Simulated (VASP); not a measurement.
# HfSiO4 (Hafnon): the relaxed cell at several levels, part 3 of 4

How close do the usual functionals, with and without dispersion, come to the cell of HfSiO4 (Hafnon)? The start is a cell from a database of measured crystal structures.

VASP 6.6.1, plane waves and PAW; the level of theory is named at each step.

So far. Step 4 (Relaxation with r2SCAN): It ends at 10.68 Å³/atom, -0.5 % from the start, with -0.01 GPa left. The conventional cell has a = 6.555 and c = 5.964 Å. Step 5 (Relaxation with PBE + D3(BJ)): It ends at 10.80 Å³/atom, +0.6 % from the start, with 0.13 GPa left. The conventional cell has a = 6.581 and c = 5.986 Å. Against plain PBE, the dispersion term moves a by -0.6 % and c by -0.3 %.

## (6) Relaxation with r2SCAN + rVV10

This step: r2SCAN with rVV10; plane waves and PAW (Hf_pv, Si, O) (VASP 6.6.1).

LUSE_VDW switches on a nonlocal correlation term for dispersion.

INCAR

```
SYSTEM = HfSiO4
PREC = Accurate
ENCUT = 560
EDIFF = 1E-06
NELM = 100
ISMEAR = -1
SIGMA = 0.05
LREAL = .FALSE.
ALGO = Normal
METAGGA = R2SCAN
LUSE_VDW = .TRUE.
IVDW_NL = 2
BPARAM = 11.95
CPARAM = 0.0093
LASPH = .TRUE.
NBANDS = 50
LORBIT = 11
LWAVE = .FALSE.
LCHARG = .FALSE.
KPAR = 8
IBRION = 2
NSW = 60
ISIF = 3
EDIFFG = -0.01
```

POSCAR

```
HfSiO4
1.0
   -3.2862500000      3.2862500000      2.9816000000
    3.2862500000     -3.2862500000      2.9816000000
    3.2862500000      3.2862500000     -2.9816000000
Hf Si O
2 2 8
Direct
    0.7500000000      0.2500000000      0.5000000000
    0.0000000000      0.0000000000      0.0000000000
    0.2500000000      0.7500000000      0.5000000000
    0.5000000000      0.5000000000      0.0000000000
    0.1353000000      0.3198000000      0.8155000000
    0.0698000000      0.7543000000      0.6845000000
    0.5043000000      0.3198000000      0.1845000000
    0.0698000000      0.3853000000      0.3155000000
    0.6147000000      0.9302000000      0.6845000000
    0.6802000000      0.8647000000      0.1845000000
    0.2457000000      0.9302000000      0.3155000000
    0.6802000000      0.4957000000      0.8155000000
```

KPOINTS

```
Automatic mesh
0
Gamma
5 5 5
0 0 0
```

The projector-augmented-wave data sets are Hf_pv, Si and O (PBE family, release 64).

Run with:

```console
> mpirun -np 8 vasp_std
```

Log:

```text
[banner, memory and clock lines left out]
running    8 mpi-ranks, on    1 nodes
[...]
[... a notice as in an earlier step ...]

|                                                                             |
|               ----> ADVICE to this user running VASP <----                  |
|                                                                             |
|     You have switched on vdW-DFT.                                           |
|     This routine was written and supplied by Jiri Klimes. We recommend      |
|     that you carefully read and cite the following publications:            |
|       J. Klimes, D.R. Bowler, A. Michelides                                 |
|          J. Phys.: Cond Matt. 22 022201 (2010)                              |
|       J. Klimes, D.R. Bowler, A. Michelides                                 |
|          Phys. Rev. B. 83, 195131 (2011)                                    |
|     and references therein.                                                 |
[...]
Total rVV10 correction in eV:      1.8623545    81.2732058
Total rVV10 correction in eV:      1.8623545    81.2732058
Total rVV10 correction in eV:      1.8623545    81.2732058
Total rVV10 correction in eV:      1.8623545    81.2732058
Total rVV10 correction in eV:      1.8623545    81.2732058
Total rVV10 correction in eV:      1.8623545    81.2732058
Total rVV10 correction in eV:      1.8623545    81.2732058
   1 F= -.19579277E+03 E0= -.19579277E+03  d E =-.195793E+03
[... from here on, the cycles between the ionic steps are left out ...]
   2 F= -.19579093E+03 E0= -.19579093E+03  d E =0.183452E-02
   3 F= -.19580962E+03 E0= -.19580962E+03  d E =-.168552E-01
   4 F= -.19580963E+03 E0= -.19580963E+03  d E =-.168561E-01
   5 F= -.19581009E+03 E0= -.19581009E+03  d E =-.466561E-03
   6 F= -.19581023E+03 E0= -.19581023E+03  d E =-.609896E-03
   7 F= -.19581050E+03 E0= -.19581050E+03  d E =-.269742E-03
   8 F= -.19581053E+03 E0= -.19581053E+03  d E =-.298949E-03
   9 F= -.19581053E+03 E0= -.19581053E+03  d E =-.297292E-03
  10 F= -.19581057E+03 E0= -.19581057E+03  d E =-.417574E-04
 trial-energy change:   -0.000042  1 .order   -0.000028   -0.000048   -0.000008
 step:   0.8396(harm=  0.9478)  dis= 0.00048  next Energy=  -195.810574 (dE=-0.420E-04)
 reached required accuracy - stopping structural energy minimisation
```

Run time: 34 min. Hardware: 8 MPI ranks of AMD EPYC 7R43, shared host; peak memory 6.1 GiB; 4.5 h of CPU time.

From OUTCAR (step 6):

```text
  Total       -0.0048462     -0.0048462     -0.0229159      0.0000000      0.0000000      0.0000000
  in kB       -0.0609055     -0.0609055     -0.2879987      0.0000000      0.0000000      0.0000000
  external PRESSURE =      -0.1366032 kB  Pullay stress =       0.0000000 kB

 POSITION                                       TOTAL-FORCE (eV/Angst)
 -----------------------------------------------------------------------------------
      0.00000      3.26998      1.49031        -0.000000     -0.000000      0.000000
      0.00000      0.00000      0.00000        -0.000000     -0.000000      0.000000
      3.26998      0.00000      1.49031        -0.000000     -0.000000      0.000000
      0.00000      0.00000      2.98062         0.000000     -0.000000      0.000000
      3.26998      2.05722     -1.07735        -0.000000     -0.003161      0.001299
      4.48274      0.00000      0.41296         0.003161     -0.000000      0.001299
     -0.00000      1.21276      1.90327         0.000000      0.003161      0.001299
      2.05722      0.00000      0.41296        -0.003161     -0.000000      0.001299
      3.26998      1.21276      2.56766         0.000000      0.003161     -0.001299
      1.21276     -0.00000      4.05797         0.003161      0.000000     -0.001299
      3.26998     -1.21276      2.56766        -0.000000     -0.003161     -0.001299
      2.05722      3.26998      1.07735        -0.003161     -0.000000     -0.001299
 -----------------------------------------------------------------------------------
    total drift:                                0.000000      0.000000     -0.000000

  FREE ENERGIE OF THE ION-ELECTRON SYSTEM (eV)
  ---------------------------------------------------
  free  energy   TOTEN  =      -195.8105739541 eV

  energy  without entropy=     -195.8105739540  energy(sigma->0) =     -195.81057395

[... 2 parts as in an earlier step ...]

[... 2 further parts left out ...]
[key lines of the parts left out:]
E-fermi :   4.0197
```

It ends at 10.62 Å³/atom, -1.0 % from the start, with -0.01 GPa left. The conventional cell has a = 6.540 and c = 5.961 Å. Against plain r2SCAN, the dispersion term moves a by -0.2 % and c by -0.0 %.

## (7) Relaxation with rev-vdW-DF2

This step: rev-vdW-DF2; plane waves and PAW (Hf_pv, Si, O) (VASP 6.6.1).

rev-vdW-DF2 revises the exchange of vdW-DF2 for solids.

Edit INCAR of step 6 so:

```diff
@@ -9,7 +9,8 @@
 ALGO = Normal
-METAGGA = R2SCAN
+GGA = MK
+AGGAC = 0
 LUSE_VDW = .TRUE.
-IVDW_NL = 2
-BPARAM = 11.95
-CPARAM = 0.0093
+PARAM1 = 0.1234
+PARAM2 = 0.711357
+ZAB_VDW = -1.8867
 LASPH = .TRUE.
```

POSCAR is that of step 6.

KPOINTS is that of step 6.

Run with:

```console
> mpirun -np 8 vasp_std
```

Log:

```text
[banner, memory and clock lines left out]
running    8 mpi-ranks, on    1 nodes
[...]
[... a notice as in an earlier step ...]

 [... a notice as in an earlier step ...]

 [... a notice as in an earlier step ...]

 LDA part: xc-table for (Slater+PW92), standard interpolation
 POSCAR, INCAR and KPOINTS ok, starting setup
[...]
entering main loop
       N       E                     dE             d eps       ncg     rms          rms(c)
DAV:   1     0.492086155209E+03    0.49209E+03   -0.44170E+04  1800   0.157E+03
DAV:   2    -0.789318504841E+02   -0.57102E+03   -0.55284E+03  2174   0.379E+02
DAV:   3    -0.109391777475E+03   -0.30460E+02   -0.30308E+02  2190   0.837E+01
DAV:   4    -0.109775287803E+03   -0.38351E+00   -0.38298E+00  2336   0.103E+01
[...]
DAV:  12    -0.924408472608E+02   -0.50285E-04   -0.10401E-04  2192   0.492E-02    0.113E-01
DAV:  13    -0.924408614731E+02   -0.14212E-04   -0.14360E-05  2264   0.222E-02    0.440E-02
DAV:  14    -0.924408610823E+02    0.39073E-06   -0.54213E-07  1448   0.434E-03
   1 F= -.92440861E+02 E0= -.92440861E+02  d E =-.924409E+02
[... from here on, the cycles between the ionic steps are left out ...]
   2 F= -.92338679E+02 E0= -.92338679E+02  d E =0.102182E+00
   3 F= -.92474204E+02 E0= -.92474204E+02  d E =-.333433E-01
   4 F= -.92474207E+02 E0= -.92474207E+02  d E =-.333457E-01
   5 F= -.92475195E+02 E0= -.92475195E+02  d E =-.987810E-03
   6 F= -.92475218E+02 E0= -.92475218E+02  d E =-.101143E-02
[...]
reached required accuracy - stopping structural energy minimisation
```

The job ended after 14 min (8 MPI ranks; peak memory 7.2 GiB).

Parts of OUTCAR (step 7):

```text
  Total        0.1146121      0.1146121      0.0630230      0.0000000     -0.0000000      0.0000000
  in kB        1.4147542      1.4147542      0.7779462      0.0000000     -0.0000000      0.0000000
  external PRESSURE =       1.2024849 kB  Pullay stress =       0.0000000 kB

 POSITION                                       TOTAL-FORCE (eV/Angst)
 -----------------------------------------------------------------------------------
      0.00000      3.28905      1.49978         0.000000     -0.000000      0.000000
     -0.00000      0.00000      0.00000         0.000000     -0.000000      0.000000
      3.28905      0.00000      1.49978         0.000000     -0.000000      0.000000
      0.00000      0.00000      2.99957         0.000000     -0.000000      0.000000
      3.28905      2.06929     -1.08875        -0.000000      0.007632     -0.003592
      4.50881      0.00000      0.41103        -0.007632     -0.000000     -0.003592
     -0.00000      1.21976      1.91082        -0.000000     -0.007632     -0.003592
      2.06929     -0.00000      0.41103         0.007632     -0.000000     -0.003592
      3.28905      1.21976      2.58854         0.000000     -0.007632      0.003592
      1.21976     -0.00000      4.08832        -0.007632      0.000000      0.003592
      3.28905     -1.21976      2.58854         0.000000      0.007632      0.003592
      2.06929      3.28905      1.08875         0.007632      0.000000      0.003592
 -----------------------------------------------------------------------------------
    total drift:                                0.000000      0.000000     -0.000000

  FREE ENERGIE OF THE ION-ELECTRON SYSTEM (eV)
  ---------------------------------------------------
  free  energy   TOTEN  =       -92.4752182384 eV

  energy  without entropy=      -92.4752182384  energy(sigma->0) =      -92.47521824

[... 2 parts as in an earlier step ...]

[... 2 further parts left out ...]
[key lines of the parts left out:]
E-fermi :   4.1917
```

It ends at 10.82 Å³/atom, +0.8 % from the start, with 0.12 GPa left. The conventional cell has a = 6.578 and c = 5.999 Å.

## (8) Relaxation with BLYP + D3(BJ)

This step: BLYP with D3(BJ); plane waves and PAW (Hf_pv, Si, O) (VASP 6.6.1).

BLYP comes from molecular chemistry and underbinds dense solids.

INCAR

```
SYSTEM = HfSiO4
PREC = Accurate
ENCUT = 560
EDIFF = 1E-06
NELM = 100
ISMEAR = -1
SIGMA = 0.05
LREAL = .FALSE.
ALGO = Normal
GGA = B5
ALDAX = 1
AGGAX = 1
AGGAC = 1
ALDAC = 0
IVDW = 12
VDW_S6 = 1
VDW_S8 = 2.6996
VDW_A1 = 0.4298
VDW_A2 = 4.2359
NBANDS = 50
LASPH = .TRUE.
LORBIT = 11
LWAVE = .FALSE.
LCHARG = .FALSE.
KPAR = 8
IBRION = 2
NSW = 60
ISIF = 3
EDIFFG = -0.01
```

POSCAR is that of step 7.

KPOINTS is that of step 7.

Run with:

```console
> mpirun -np 8 vasp_std
```

Log:

```text
[banner, memory and clock lines left out]
running    8 mpi-ranks, on    1 nodes
[...]
[... a notice as in an earlier step ...]

 [... a notice as in an earlier step ...]

 LDA part: xc-table for (Slater(with rela. corr.)+VWN5), standard interpolation
 POSCAR, INCAR and KPOINTS ok, starting setup
[...]
entering main loop
       N       E                     dE             d eps       ncg     rms          rms(c)
DAV:   1     0.484263746350E+03    0.48426E+03   -0.44346E+04  1800   0.157E+03
DAV:   2    -0.930727830939E+02   -0.57734E+03   -0.55933E+03  2174   0.382E+02
DAV:   3    -0.123577685454E+03   -0.30505E+02   -0.30358E+02  2182   0.842E+01
DAV:   4    -0.123965711671E+03   -0.38803E+00   -0.38749E+00  2352   0.104E+01
[...]
DAV:  12    -0.103906414977E+03   -0.52739E-04   -0.98823E-05  2208   0.493E-02    0.832E-02
DAV:  13    -0.103906428754E+03   -0.13778E-04   -0.15970E-05  2272   0.239E-02    0.445E-02
DAV:  14    -0.103906428359E+03    0.39496E-06   -0.82952E-07  1486   0.503E-03
   1 F= -.10937771E+03 E0= -.10937771E+03  d E =-.109378E+03
[... from here on, the cycles between the ionic steps are left out ...]
   2 F= -.10929668E+03 E0= -.10929668E+03  d E =0.810332E-01
   3 F= -.10940919E+03 E0= -.10940919E+03  d E =-.314827E-01
   4 F= -.10940920E+03 E0= -.10940920E+03  d E =-.314847E-01
   5 F= -.10941098E+03 E0= -.10941098E+03  d E =-.178738E-02
   6 F= -.10941110E+03 E0= -.10941110E+03  d E =-.190670E-02
   7 F= -.10941155E+03 E0= -.10941155E+03  d E =-.447198E-03
   8 F= -.10941155E+03 E0= -.10941155E+03  d E =-.450490E-03
   9 F= -.10941155E+03 E0= -.10941155E+03  d E =-.451910E-03
  10 F= -.10941155E+03 E0= -.10941155E+03  d E =-.450984E-03
  11 F= -.10941155E+03 E0= -.10941155E+03  d E =-.452019E-03
  12 F= -.10941161E+03 E0= -.10941161E+03  d E =-.554562E-04
  13 F= -.10941161E+03 E0= -.10941161E+03  d E =-.558420E-04
  14 F= -.10941163E+03 E0= -.10941163E+03  d E =-.187272E-04
 trial-energy change:   -0.000019  1 .order   -0.000025   -0.000072    0.000021
 step:   0.5484(harm=  0.6235)  dis= 0.00038  next Energy=  -109.411633 (dE=-0.223E-04)
 reached required accuracy - stopping structural energy minimisation
```

Elapsed: 11 min, on 8 MPI ranks; peak memory 3.3 GiB; 84 min of CPU time.

From OUTCAR (step 8):

```text
 Edisp (eV)   -5.39838

 Edisp (eV)   -5.39668

  Total      -0.02152    -0.02152     0.00838     0.00000     0.00000     0.00000
  in kB      -0.26421    -0.26421     0.10291     0.00000     0.00000     0.00000
  external pressure =       -0.14 kB  Pullay stress =        0.00 kB

 POSITION                                       TOTAL-FORCE (eV/Angst)
 -----------------------------------------------------------------------------------
     -0.00000      3.29275      1.50477         0.000000     -0.000000      0.000000
     -0.00000      0.00000      0.00000         0.000000     -0.000000      0.000000
      3.29275     -0.00000      1.50477         0.000000     -0.000000      0.000000
      0.00000      0.00000      3.00954         0.000000     -0.000000      0.000000
      3.29275      2.07128     -1.08405        -0.000000      0.005370      0.002928
      4.51422      0.00000      0.42073        -0.005370     -0.000000      0.002928
      0.00000      1.22147      1.92550         0.000000     -0.005370      0.002928
      2.07128      0.00000      0.42073         0.005370     -0.000000      0.002928
      3.29275      1.22147      2.58882         0.000000     -0.005370     -0.002928
      1.22147     -0.00000      4.09359        -0.005370     -0.000000     -0.002928
      3.29275     -1.22147      2.58882         0.000000      0.005370     -0.002928
      2.07128      3.29275      1.08405         0.005370     -0.000000     -0.002928
 -----------------------------------------------------------------------------------
    total drift:                               -0.000000      0.000000      0.000000

  FREE ENERGIE OF THE ION-ELECTRON SYSTEM (eV)
  ---------------------------------------------------
  free  energy   TOTEN  =      -109.4116292893 eV

  energy  without entropy=     -109.4116292893  energy(sigma->0) =     -109.41162929

[... 2 parts as in an earlier step ...]

[... 2 further parts left out ...]
[key lines of the parts left out:]
E-fermi :   4.6070
```

It ends at 10.88 Å³/atom, +1.3 % from the start, with -0.01 GPa left. The conventional cell has a = 6.586 and c = 6.019 Å.

(Continued in part 4 of 4.)

[Lines on the potential files, build, host, timing and source positions are cut from VASP's logs without a mark.]

[Logs are printed without paths, hosts, clocks, repeated set-up lines and the standing remarks that a program may print on its own settings, such as how far it seeks lower states.]

[Hosts, paths, dates, database ids (printed as entryN), source tags and the programs' standing remarks are cut or masked in the printed files.]

[A measured line is paired with the nearest computed mode of its activity, which favours agreement.]

[In band tables of VASP the shares of atoms and orbitals are scaled to a sum of 1 inside the atoms' spheres.]
